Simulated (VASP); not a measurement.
# AgB2 (P6/mmm) in VASP: further runs, part 3 of 3

VASP 6.6.1.

**6. Single point, r2SCAN**

File INCAR:

```
SYSTEM = AgB2
PREC = Accurate
ENCUT = 400
EDIFF = 1E-6
ISMEAR = 0
SIGMA = 0.05
LREAL = .False.
LASPH = .True.
NELM = 100
ALGO = Normal
ISIF = 2
LWAVE = .False.
LCHARG = .False.
METAGGA = R2SCAN
LMIXTAU = .True.
ADDGRID = .False.
```

File KPOINTS:

```
regular mesh
0
Gamma
  4 4 3
  0 0 0
```

File POSCAR:

```
AgB2
1.0
    3.0000000000      0.0000000000      0.0000000000
   -1.5000000000      2.5980762114      0.0000000000
    0.0000000000      0.0000000000      3.2400000000
Ag B
1 2
Direct
    0.0000000000      0.0000000000      0.0000000000
    0.6666666667      0.3333333333      0.5000000000
    0.3333333333      0.6666666667      0.5000000000
```

Potentials or basis: VASP PAW PBE potentials, release 64 (Ag, B).

Command:

```console
$ cat potpaw_PBE.64/Ag/POTCAR potpaw_PBE.64/B/POTCAR > POTCAR
$ mpirun -np 1 vasp_std > vasp.out
```

OUTCAR:

```text
SYSTEM = AgB2
   PREC = Accurate
   ENCUT = 400
   EDIFF = 1E-6
   ISMEAR = 0
   LREAL = .False.
   LASPH = .True.
   NELM = 100
   ISIF = 2
   METAGGA = R2SCAN

 Found      8 irreducible k-points:

 Following reciprocal coordinates:
            Coordinates               Weight
  0.000000  0.000000  0.000000      1.000000
  0.250000 -0.000000  0.000000      6.000000
  0.500000 -0.000000  0.000000      3.000000
  0.250000  0.250000  0.000000      6.000000
  0.000000  0.000000  0.333333      2.000000
  0.250000 -0.000000  0.333333     12.000000
   k-points           NKPTS =      8   k-points in BZ     NKDIM =      8   number of bands    NBANDS=     12
   number of dos      NEDOS =    301   number of ions     NIONS =      3
   total plane-waves  NPLWV =   9600
   dimension x,y,z NGX =    20 NGY =   20 NGZ =   24
   dimension x,y,z NGXF=    40 NGYF=   40 NGZF=   48
   ions per type =               1   2
   NGX,Y,Z   is equivalent  to a cutoff of  11.08, 11.08, 12.31 a.u.
   NGXF,Y,Z  is equivalent  to a cutoff of  22.17, 22.17, 24.63 a.u.
 SYSTEM =  AgB2
   PREC   = accura    normal or accurate (medium, high low for compatibility)
   ISTART =      0    job   : 0-new  1-cont  2-samecut
   ICHARG =      2    charge: 1-file 2-atom 10-const
   ISPIN  =      1    spin polarized calculation?
   LNONCOLLINEAR =      F non collinear calculations
   LSORBIT =      F    spin-orbit coupling
   LASPH  =      T    aspherical Exc in radial PAW
   ENCUT  =  400.0 eV  29.40 Ry    5.42 a.u.   4.89  4.89  5.28*2*pi/ulx,y,z
[... 67 lines left out ...]
      8      11.7044      0.00000
      9      11.7044      0.00000
     10      16.4941      0.00000
     11      16.4941      0.00000
     12      16.7914      0.00000
[... 61 lines left out ...]
 k-point     6 :       0.2500   -0.0000    0.3333
  band No.  band energies     occupation
      1      -2.2994      2.00000
      2       2.3649      2.00000
      3       3.6835      2.00000
      4       3.9975      2.00000
      5       4.0681      2.00000
      6       5.1453      2.00000
      7       6.5687      2.00000
      8       9.3836      2.00000
      9      10.4326      1.44228
     10      16.3286      0.00000
     11      17.8569      0.00000
     12      21.7708      0.00000

 [... further k-points ...]
[... 5 lines left out ...]
  --------------------------------------------------------------------------------------
  -------------------------------------------------------------------------------------
  Total        6.1088991      6.1088991     13.3757937      0.0000000     -0.0000000     -0.0000000
  in kB      387.5746671    387.5746671    848.6175153      0.0000000     -0.0000000     -0.0000000
  external PRESSURE =     541.2556165 kB  Pullay stress =       0.0000000 kB

 VOLUME and BASIS-vectors are now :
 -----------------------------------------------------------------------------
  energy-cutoff  :      400.00
  volume of cell :       25.25
      direct lattice vectors                 reciprocal lattice vectors
     3.000000000  0.000000000  0.000000000     0.333333333  0.192450090  0.000000000
    -1.500000000  2.598076211  0.000000000     0.000000000  0.384900179  0.000000000
     0.000000000  0.000000000  3.240000000     0.000000000  0.000000000  0.308641975

 POSITION                                       TOTAL-FORCE (eV/Angst)
 -----------------------------------------------------------------------------------
      0.00000      0.00000      0.00000         0.000000      0.000000      0.000000
      1.50000      0.86603      1.62000         0.000000      0.000000     -0.000000
     -0.00000      1.73205      1.62000        -0.000000     -0.000000      0.000000
 -----------------------------------------------------------------------------------
    total drift:                               -0.000000      0.000000      0.000000

  FREE ENERGIE OF THE ION-ELECTRON SYSTEM (eV)
  ---------------------------------------------------
  free  energy   TOTEN  =       -32.9936273593 eV

  energy  without entropy=      -32.9863675289  energy(sigma->0) =      -32.98999744
```

OSZICAR:

```text
N       E                     dE             d eps       ncg     rms          rms(c)
DAV:   1     0.324146101434E+02    0.32415E+02   -0.69495E+03   208   0.108E+03
DAV:   2    -0.390713308772E+02   -0.71486E+02   -0.67020E+02   212   0.238E+02
DAV:   3    -0.406774726980E+02   -0.16061E+01   -0.15772E+01   228   0.370E+01
DAV:   4    -0.406853950273E+02   -0.79223E-02   -0.79185E-02   224   0.268E+00
DAV:   5    -0.406854628260E+02   -0.67799E-04   -0.67781E-04   224   0.243E-01    0.195E+01
DAV:   6    -0.332671521753E+02    0.74183E+01   -0.18332E+01   192   0.697E+01    0.203E+01
DAV:   7    -0.330540538806E+02    0.21310E+00   -0.19495E+00   208   0.223E+01    0.913E+00
DAV:   8    -0.329890815852E+02    0.64972E-01   -0.21067E-01   200   0.523E+00    0.191E+00
DAV:   9    -0.329936292276E+02   -0.45476E-02   -0.81165E-03   200   0.127E+00    0.731E-01
DAV:  10    -0.329908187564E+02    0.28105E-02   -0.13121E-02   192   0.163E+00    0.453E-01
DAV:  11    -0.329932398884E+02   -0.24211E-02   -0.39279E-03   200   0.850E-01    0.520E-02
DAV:  12    -0.329935864226E+02   -0.34653E-03   -0.50613E-04   208   0.284E-01    0.438E-02
DAV:  13    -0.329935074929E+02    0.78930E-04   -0.15387E-04   204   0.150E-01    0.319E-02
DAV:  14    -0.329936291662E+02   -0.12167E-03   -0.98017E-05   200   0.128E-01    0.533E-03
DAV:  15    -0.329936269797E+02    0.21865E-05   -0.55975E-06   236   0.340E-02    0.277E-03
DAV:  16    -0.329936273593E+02   -0.37955E-06   -0.44596E-07   116   0.835E-03
   1 F= -.32993627E+02 E0= -.32989997E+02  d E =-.725983E-02
```

It took 8 s on 1 thread of Intel Xeon 6975P-C (Granite Rapids), shared host; peak memory 0.13 GiB.

The run converged, but some of its settings lie outside the range that counts as converged, so its numbers aren't taken as properties of the crystal.

Results:

- Free energy: -32.9936 eV
- Pressure: 54.1 GPa
- Band gap on the k mesh: none (metal or under the smearing width)

Caveat: the k mesh is coarse (spacing up to 0.65 Å⁻¹), so the values aren't converged; the pressure on the cell as given is tens of GPa; the PAW data sets were made with another functional, which shifts forces and pressure a little.
